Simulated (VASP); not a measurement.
# Adsorption of HI on the (1 1 0) face of Mo

Does HI stick to the (1 1 0) face of Mo, and does it stay whole? The molecule starts over a hollow site, upright. The start is a cell from a database of measured crystal structures.

Method: PBEsol; plane waves and PAW (Mo), in the first sound run; inputs show where later runs differ, in VASP 6.6.1.

The database entry behind the starting cell differs from later determinations by our own check (0.1 to 0.3 % short, probably kX units), so it need not match the best structure at ambient conditions.

### Step 1. The starting structure

The cell holds 12 atoms: 12 Mo. Cell: a = 5.442 Å, b = 5.442 Å, c = 24.169 Å, α = 90.0°, β = 90.0°, γ = 109.5°. It derives from Mo. the (1 1 0) slab of Mo, cut from the database cell. Vacuum lies along c.

As a file:

```xyz
12
Lattice="5.4421 0.0000 0.0000 -1.8140 5.1309 0.0000 0.0000 0.0000 24.1691" Properties=species:S:1:pos:R:3
Mo    0.9070    1.2827    7.2300
Mo    0.0000    3.8481    7.2300
Mo    3.6281    1.2827    7.2300
Mo    2.7211    3.8481    7.2300
Mo    1.8140    2.5654    9.4517
Mo    2.7211    0.0000    9.4517
Mo   -0.9070    2.5654    9.4517
Mo    0.0000    0.0000    9.4517
Mo    2.7211    3.8481   11.6735
Mo    3.6281    1.2827   11.6735
Mo    0.0000    3.8481   11.6735
Mo    0.9070    1.2827   11.6735
```

### Step 2. Surface relaxation

The free atoms relax, while those held by selective dynamics keep their cut positions.

Contents of INCAR:

```
SYSTEM = Mo
PREC = Normal
ENCUT = 300
EDIFF = 1E-05
NELM = 120
ISMEAR = 0
SIGMA = 0.1
LREAL = Auto
ALGO = Fast
GGA = PS
NBANDS = 48
LORBIT = 11
LWAVE = .FALSE.
LCHARG = .FALSE.
KPAR = 2
NCORE = 2
IBRION = 2
NSW = 40
ISIF = 2
EDIFFG = -0.03
POTIM = 0.4
MAXMIX = 40
IDIPOL = 3
LDIPOL = .TRUE.
DIPOL = 0.5 0.5 0.391
```

Contents of POSCAR:

```
Mo
1.0
    5.4421036374      0.0000000000      0.0000000000
   -1.8140345458      5.1308645145      0.0000000000
    0.0000000000      0.0000000000     24.1690590130
Mo
12
Selective dynamics
Direct
    0.2500000000      0.2500000000      0.2991428000  F F F
    0.2500000000      0.7500000000      0.2991428000  F F F
    0.7500000000      0.2500000000      0.2991428000  F F F
    0.7500000000      0.7500000000      0.2991428000  F F F
    0.5000000000      0.5000000000      0.3910673400  T T T
    0.5000000000      0.0000000000      0.3910673400  T T T
    0.0000000000      0.5000000000      0.3910673400  T T T
    0.0000000000      0.0000000000      0.3910673400  T T T
    0.7500000000      0.7500000000      0.4829918700  T T T
    0.7500000000      0.2500000000      0.4829918700  T T T
    0.2500000000      0.7500000000      0.4829918700  T T T
    0.2500000000      0.2500000000      0.4829918700  T T T
```

Contents of KPOINTS:

```
Automatic mesh
0
Gamma
4 4 1
0 0 0
```

The projector-augmented-wave data sets are Mo (PBE family, release 64).

The run is started by

```console
mpirun -np 4 vasp_std
```

The log of the run:

```text
[banner, memory and clock lines left out]
running    4 mpi-ranks, on    1 nodes
 distrk:  each k-point on    2 cores,    2 groups
 distr:  one band on    2 cores,    1 groups

 POSCAR found type information on POSCAR Mo
 POSCAR found :  1 types and      12 ions
|                                                                             |
|               ----> ADVICE to this user running VASP <----                  |
|                                                                             |
|     You enforced a specific xc type in the INCAR file but a different       |
|     [... a line on the potential file left out ...]
|     I HOPE YOU KNOW WHAT YOU ARE DOING!                                     |
|                                                                             |

 LDA part: xc-table for (Slater+PW92), standard interpolation
 POSCAR, INCAR and KPOINTS ok, starting setup
 FFT: planning ... GRIDC
 FFT: planning ... GRID_SOFT
 FFT: planning ... GRID
 WAVECAR not read
 entering main loop
       N       E                     dE             d eps       ncg     rms          rms(c)
DAV:   1     0.309541965357E+03    0.30954E+03   -0.19067E+04   672   0.741E+02
DAV:   2    -0.937620679397E+02   -0.40330E+03   -0.38386E+03   952   0.185E+02
DAV:   3    -0.137138316947E+03   -0.43376E+02   -0.41446E+02   784   0.652E+01
DAV:   4    -0.141051684300E+03   -0.39134E+01   -0.38259E+01  1176   0.166E+01
DAV:   5    -0.141146460722E+03   -0.94776E-01   -0.91836E-01  1056   0.275E+00    0.463E+01
RMM:   6    -0.133144861574E+03    0.80016E+01   -0.27636E+01   707   0.157E+01    0.181E+01
RMM:   7    -0.133948249556E+03   -0.80339E+00   -0.31308E+01   743   0.161E+01    0.113E+01
RMM:   8    -0.129678610709E+03    0.42696E+01   -0.10531E+01   706   0.103E+01    0.219E+00
RMM:   9    -0.130760327558E+03   -0.10817E+01   -0.55577E+00   860   0.507E+00    0.421E+00
RMM:  10    -0.129938043755E+03    0.82228E+00   -0.10923E+00   785   0.272E+00    0.186E+00
RMM:  11    -0.129876912066E+03    0.61132E-01   -0.63679E-01   785   0.205E+00    0.878E-01
RMM:  12    -0.129889210852E+03   -0.12299E-01   -0.15442E-01   919   0.941E-01    0.573E-01
RMM:  13    -0.129880327284E+03    0.88836E-02   -0.39639E-02   806   0.483E-01    0.124E-01
RMM:  14    -0.129883207122E+03   -0.28798E-02   -0.16466E-02   938   0.273E-01    0.152E-01
RMM:  15    -0.129883707332E+03   -0.50021E-03   -0.24474E-03   776   0.136E-01    0.758E-02
RMM:  16    -0.129884567020E+03   -0.85969E-03   -0.18964E-03   878   0.913E-02    0.458E-02
RMM:  17    -0.129885861498E+03   -0.12945E-02   -0.79518E-04   773   0.693E-02    0.388E-02
RMM:  18    -0.129886291745E+03   -0.43025E-03   -0.27898E-04   797   0.395E-02    0.116E-02
RMM:  19    -0.129886696605E+03   -0.40486E-03   -0.90472E-05   577   0.230E-02    0.950E-03
RMM:  20    -0.129886894544E+03   -0.19794E-03   -0.35315E-05   474   0.146E-02    0.791E-03
RMM:  21    -0.129886968730E+03   -0.74186E-04   -0.13952E-05   426   0.103E-02    0.199E-03
RMM:  22    -0.129886993642E+03   -0.24912E-04   -0.10845E-05   417   0.897E-03    0.327E-03
RMM:  23    -0.129887006259E+03   -0.12618E-04   -0.48785E-06   398   0.652E-03    0.192E-03
RMM:  24    -0.129887008465E+03   -0.22053E-05   -0.27415E-06   318   0.469E-03
   1 F= -.12988701E+03 E0= -.12985429E+03  d E =-.129887E+03
 curvature:   0.00 expect dE= 0.000E+00 dE for cont linesearch  0.000E+00
 trial: gam= 0.00000 g(F)=  0.149E+00 g(S)=  0.000E+00 ort = 0.000E+00 (trialstep = 0.100E+01)
 search vector abs. value=  0.149E+00
 bond charge predicted
       N       E                     dE             d eps       ncg     rms          rms(c)
DAV:   1    -0.130020603770E+03   -0.13360E+00   -0.17239E+01   704   0.149E+01    0.928E-01
RMM:   2    -0.130019480894E+03    0.11229E-02   -0.85100E-02   680   0.119E+00    0.457E-01
RMM:   3    -0.130022133159E+03   -0.26523E-02   -0.35330E-02   744   0.605E-01    0.412E-01
RMM:   4    -0.130020194874E+03    0.19383E-02   -0.13582E-02   808   0.308E-01    0.106E-01
RMM:   5    -0.130020501467E+03   -0.30659E-03   -0.49985E-03   937   0.143E-01    0.780E-02
RMM:   6    -0.130020596086E+03   -0.94619E-04   -0.63595E-04   797   0.651E-02    0.496E-02
RMM:   7    -0.130020566389E+03    0.29697E-04   -0.21799E-04   733   0.302E-02    0.482E-02
RMM:   8    -0.130020565660E+03    0.72963E-06   -0.26389E-04   800   0.382E-02    0.854E-03
RMM:   9    -0.130020617404E+03   -0.51745E-04   -0.14460E-04   753   0.246E-02    0.159E-02
RMM:  10    -0.130020632809E+03   -0.15404E-04   -0.11459E-05   418   0.109E-02    0.131E-02
RMM:  11    -0.130020636852E+03   -0.40438E-05   -0.25668E-05   468   0.130E-02
   2 F= -.13002064E+03 E0= -.12999030E+03  d E =-.133628E+00
[...]
3 F= -.13020912E+03 E0= -.13018425E+03  d E =-.322110E+00
[...]
4 F= -.13032855E+03 E0= -.13030485E+03  d E =-.119435E+00
[...]
5 F= -.13039205E+03 E0= -.13036972E+03  d E =-.182932E+00
[...]
6 F= -.13041465E+03 E0= -.13039187E+03  d E =-.205528E+00
 curvature:  -3.03 expect dE=-0.201E-02 dE for cont linesearch -0.347E-03
 ZBRENT: interpolating
 opt :   4.1047  next Energy=  -130.414957 (dE=-0.206E+00)
 bond charge predicted
       N       E                     dE             d eps       ncg     rms          rms(c)
DAV:   1    -0.130415211006E+03   -0.56959E-03   -0.38089E-01   736   0.224E+00    0.125E-01
RMM:   2    -0.130414923412E+03    0.28759E-03   -0.13195E-03   682   0.180E-01    0.959E-03
RMM:   3    -0.130414976320E+03   -0.52908E-04   -0.48497E-04   833   0.556E-02    0.850E-03
RMM:   4    -0.130414983267E+03   -0.69475E-05   -0.75122E-05   573   0.221E-02
   7 F= -.13041498E+03 E0= -.13039226E+03  d E =-.205865E+00
 curvature:  -2.71 expect dE=-0.453E-03 dE for cont linesearch -0.134E-06
 trial: gam=-0.02418 g(F)=  0.167E-03 g(S)=  0.000E+00 ort =-0.884E-04 (trialstep = 0.202E+01)
 search vector abs. value=  0.264E-03
 reached required accuracy - stopping structural energy minimisation
```

It took 46 s on 4 MPI ranks of Intel Xeon 6975P-C (Granite Rapids), shared host; peak memory 0.78 GiB.

Lines that name or quote the potential files are left out of all logs, and their timing lines are given in words.

OUTCAR, selected parts (step 2):

```text
ion  position               nearest neighbor table
   1  0.250  0.250  0.299-   2 2.72   2 2.72   3 2.72   3 2.72   5 2.72   8 2.72   4 3.14   4 3.14
                             6 3.14   7 3.14
   2  0.250  0.750  0.299-   1 2.72   1 2.72   4 2.72   4 2.72   6 2.72   7 2.72   3 3.14   3 3.14
                             8 3.14   5 3.14
   3  0.750  0.250  0.299-   4 2.72   4 2.72   1 2.72   1 2.72   6 2.72   7 2.72   2 3.14   2 3.14
                             8 3.14   5 3.14
   4  0.750  0.750  0.299-   3 2.72   3 2.72   2 2.72   2 2.72   5 2.72   8 2.72   1 3.14   1 3.14
                             6 3.14   7 3.14
   5  0.500  0.500  0.391-   9 2.72  12 2.72   6 2.72   6 2.72   7 2.72   7 2.72   1 2.72   4 2.72
                            11 3.14  10 3.14   8 3.14   8 3.14   3 3.14   2 3.14
   6  0.500  0.000  0.391-  10 2.72  11 2.72   5 2.72   5 2.72   8 2.72   8 2.72   2 2.72   3 2.72
                             9 3.14  12 3.14   7 3.14   7 3.14   1 3.14   4 3.14
   7  0.000  0.500  0.391-  10 2.72  11 2.72   8 2.72   8 2.72   5 2.72   5 2.72   2 2.72   3 2.72
                             9 3.14  12 3.14   6 3.14   6 3.14   1 3.14   4 3.14
   8  0.000  0.000  0.391-   9 2.72  12 2.72   7 2.72   7 2.72   6 2.72   6 2.72   1 2.72   4 2.72
                            11 3.14  10 3.14   5 3.14   5 3.14   3 3.14   2 3.14
   9  0.750  0.750  0.483-   5 2.72   8 2.72  10 2.72  10 2.72  11 2.72  11 2.72   7 3.14   6 3.14
                            12 3.14  12 3.14
  10  0.750  0.250  0.483-   6 2.72   7 2.72   9 2.72   9 2.72  12 2.72  12 2.72   5 3.14   8 3.14
                            11 3.14  11 3.14
  11  0.250  0.750  0.483-   6 2.72   7 2.72  12 2.72  12 2.72   9 2.72   9 2.72   5 3.14   8 3.14
                            10 3.14  10 3.14
  12  0.250  0.250  0.483-   5 2.72   8 2.72  11 2.72  11 2.72  10 2.72  10 2.72   7 3.14   6 3.14
                             9 3.14   9 3.14

  LATTYP: Found a base centered orthorhombic cell.
 ALAT       =     6.2840000000
 B/A-ratio  =     1.4142135624
 C/A-ratio  =     3.8461265139

 Subroutine GETGRP returns: Found  8 space group operations
 (whereof  4 operations were pure point group operations)

The static configuration has the point symmetry C_2v.
 The point group associated with its full space group is D_2h.

 Found      7 irreducible k-points:

   k-points           NKPTS =      7   k-points in BZ     NKDIM =      7   number of bands    NBANDS=     48

   dimension x,y,z NGX =    24 NGY =   24 NGZ =  108
   dimension x,y,z NGXF=    48 NGYF=   48 NGZF=  216

   ENCUT  =  300.0 eV  22.05 Ry    4.70 a.u.   7.69  7.69 34.13*2*pi/ulx,y,z

   NELECT =      72.0000    total number of electrons

 k-points in reciprocal lattice and weights: Automatic mesh
   0.00000000  0.00000000  0.00000000       0.062
   0.25000000  0.00000000  0.00000000       0.250
   0.50000000  0.00000000  0.00000000       0.125
   0.25000000  0.25000000  0.00000000       0.125
   0.50000000  0.25000000  0.00000000       0.250
  -0.25000000  0.25000000  0.00000000       0.125
   0.50000000  0.50000000  0.00000000       0.062

 dipolmoment           0.000000      0.000000     -0.001174 electrons x Angstroem

 average (electrostatic) potential at core
       1 -44.6746       2 -44.6746       3 -44.6746       4 -44.6746       5 -44.9118
       6 -44.9118       7 -44.9118       8 -44.9118       9 -44.6729      10 -44.6729
      11 -44.6729      12 -44.6729

 E-fermi :  -1.5562

 k-point     1 :       0.0000    0.0000    0.0000
  band No.  band energies     occupation
    ...
     27      -2.6636      2.00000
     28      -2.6636      2.00000
     29      -2.6544      2.00000
     30      -1.8277      1.99988
     31      -1.7119      1.97225
     32      -1.3398      0.00220
     33      -1.3398      0.00220
     34      -1.2338      0.00001
     35      -0.7093      0.00000
     36      -0.2608      0.00000
    ...

 k-point     2 :       0.2500    0.0000    0.0000
  band No.  band energies     occupation
    ...
     29      -2.2275      2.00000
     30      -2.2130      2.00000
     31      -2.1054      2.00000
     32      -1.9989      2.00000
     33      -1.9741      2.00000
     34      -1.5085      0.49923
     35      -1.4352      0.08693
     36      -1.1741      0.00000
     37      -1.0255      0.00000
     38      -0.9054      0.00000
    ...

 k-point     3 :       0.5000    0.0000    0.0000
  band No.  band energies     occupation
    ...
     32      -2.5893      2.00000
     33      -2.2518      2.00000
     34      -2.2518      2.00000
     35      -2.2346      2.00000
     36      -2.2346      2.00000
     37      -1.2140      0.00000
     38      -1.2140      0.00000
     39      -1.0438      0.00000
     40      -1.0438      0.00000
     41      -1.0425      0.00000
    ...

  Total      -13.8246420    -15.4678220     -0.2964837     -2.3238074      0.0000000      0.0000000
  in kB      -32.8206653    -36.7216893     -0.7038729     -5.5168811      0.0000000      0.0000000
  external PRESSURE =     -23.4154092 kB  Pullay stress =       0.0000000 kB

  energy-cutoff  :      300.00
  volume of cell :      674.87
      direct lattice vectors                 reciprocal lattice vectors
     5.442103637  0.000000000  0.000000000     0.183752473  0.064966310  0.000000000
    -1.814034546  5.130864514  0.000000000     0.000000000  0.194898929  0.000000000
     0.000000000  0.000000000 24.169059013     0.000000000  0.000000000  0.041375214

 POSITION                                       TOTAL-FORCE (eV/Angst)
 -----------------------------------------------------------------------------------
      0.90702      1.28272      7.23000         0.000000      0.000000     -0.005709
      0.00000      3.84815      7.23000        -0.000000     -0.000000     -0.005709
      3.62807      1.28272      7.23000        -0.000000      0.000000     -0.005709
      2.72105      3.84815      7.23000        -0.000000     -0.000000     -0.005709
      1.81403      2.56543      9.32700        -0.000000     -0.000000     -0.020210
      2.72105      0.00000      9.32700        -0.000000     -0.000000     -0.020210
     -0.90702      2.56543      9.32700        -0.000000     -0.000000     -0.020210
      0.00000      0.00000      9.32700        -0.000000     -0.000000     -0.020210
      2.72105      3.84815     11.42098         0.000000      0.000000      0.025920
      3.62807      1.28272     11.42098        -0.000000     -0.000000      0.025920
      0.00000      3.84815     11.42098         0.000000      0.000000      0.025920
      0.90702      1.28272     11.42098        -0.000000      0.000000      0.025920
 -----------------------------------------------------------------------------------
    total drift:                                0.000000      0.000000     -0.013562

  FREE ENERGIE OF THE ION-ELECTRON SYSTEM (eV)
  ---------------------------------------------------
  free  energy   TOTEN  =      -130.4149832670 eV

  energy  without entropy=     -130.3695443017  energy(sigma->0) =     -130.39226378

 reached required accuracy - stopping structural energy minimisation

 vacuum level on the upper side and lower side of the slab         3.186         3.107

 total charge
# of ion       s       p       d       tot
------------------------------------------
    1        0.515   0.420   4.343   5.278
    2        0.515   0.420   4.343   5.278
    3        0.515   0.420   4.343   5.278
    4        0.515   0.420   4.343   5.278
    5        0.546   0.601   4.454   5.601
    6        0.546   0.601   4.454   5.601
    7        0.546   0.601   4.454   5.601
    8        0.546   0.601   4.454   5.601
    9        0.515   0.421   4.345   5.281
   10        0.515   0.421   4.345   5.281
   11        0.515   0.421   4.345   5.281
   12        0.515   0.421   4.345   5.281
--------------------------------------------------
tot          6.304   5.768  52.567  64.639

[... 3 further parts left out ...]
```

CONTCAR:

```
Mo
   1.00000000000000
     5.4421036373999998    0.0000000000000000    0.0000000000000000
    -1.8140345458000000    5.1308645144999998    0.0000000000000000
     0.0000000000000000    0.0000000000000000   24.1690590129999983
  Mo
    12
Selective dynamics
Direct
     0.2500000000000000    0.2500000000000000    0.2991427999999985   F   F   F
     0.2500000000000000    0.7500000000000000    0.2991427999999985   F   F   F
     0.7500000000000000    0.2500000000000000    0.2991427999999985   F   F   F
     0.7500000000000000    0.7500000000000000    0.2991427999999985   F   F   F
     0.5000000000000000    0.5000000000000000    0.3859065282248909   T   T   T
     0.5000000000000000    0.0000000000000000    0.3859065282248909   T   T   T
     0.0000000000000000    0.5000000000000000    0.3859065282248909   T   T   T
     0.0000000000000000    0.0000000000000000    0.3859065282248909   T   T   T
     0.7500000000000000    0.7500000000000000    0.4725453506288436   T   T   T
     0.7500000000000000    0.2500000000000000    0.4725453506288436   T   T   T
     0.2500000000000000    0.7500000000000000    0.4725453506288436   T   T   T
     0.2500000000000000    0.2500000000000000    0.4725453506288436   T   T   T
```

The PAW data sets were made with PBE, which is usual practice but a small mismatch for other functionals. The data set Mo keeps the semicore shell frozen, which is cheaper and a little less accurate. The run keeps the 4 symmetry operations of its start, so it cannot find a distortion of lower symmetry.

The steps of the relaxation:

```csv
step,energy less that of the first step (eV),largest force (eV/Å)
1,0.0000,0.9816
2,-0.1336,0.7872
3,-0.3221,0.7900
4,-0.4415,0.5380
5,-0.5050,0.2699
6,-0.5276,0.0586
7,-0.5280,0.0259
```

The atoms that moved most (Å):

```csv
atom,dx,dy,dz,length
Mo12,0.000,0.000,-0.252,0.252
Mo11,0.000,0.000,-0.252,0.252
Mo10,0.000,0.000,-0.252,0.252
Mo9,0.000,0.000,-0.252,0.252
Mo8,0.000,0.000,-0.125,0.125
Mo7,0.000,0.000,-0.125,0.125
Mo6,0.000,0.000,-0.125,0.125
Mo5,0.000,0.000,-0.125,0.125
```

Final coordinates:

```xyz
12
Lattice="5.4421 0.0000 0.0000 -1.8140 5.1309 0.0000 0.0000 0.0000 24.1691" Properties=species:S:1:pos:R:3
Mo    0.9070    1.2827    7.2300
Mo    0.0000    3.8481    7.2300
Mo    3.6281    1.2827    7.2300
Mo    2.7211    3.8481    7.2300
Mo    1.8140    2.5654    9.3270
Mo    2.7211    0.0000    9.3270
Mo   -0.9070    2.5654    9.3270
Mo    0.0000    0.0000    9.3270
Mo    2.7211    3.8481   11.4210
Mo    3.6281    1.2827   11.4210
Mo    0.0000    3.8481   11.4210
Mo    0.9070    1.2827   11.4210
```

This step gave:

```yaml
electronic_cycles: 80
electrons: 72
free_energy_toten: -130.4150 eV
energy_at_zero_smearing: -130.3923 eV
fermi_energy: -1.556 eV
metallic: yes
dipole_moment: 0, 0, -0.001174 e·Å
```

The run ended after 7 ionic steps, 0.528 eV below its first step, once the forces on the free atoms met EDIFFG = -0.03.

(Continued in part 2 of 5.)

[Lines on the potential files, build, host, timing and source positions are cut from VASP's logs without a mark.]

[Logs are printed without paths, hosts, clocks, repeated set-up lines and the standing remarks that a program may print on its own settings, such as how far it seeks lower states.]

[Hosts, paths, dates, database ids (printed as entryN), source tags and the programs' standing remarks are cut or masked in the printed files.]

[Runs that stopped without an error message from VASP are left out.]

[In band tables of VASP the shares of atoms and orbitals are scaled to a sum of 1 inside the atoms' spheres.]
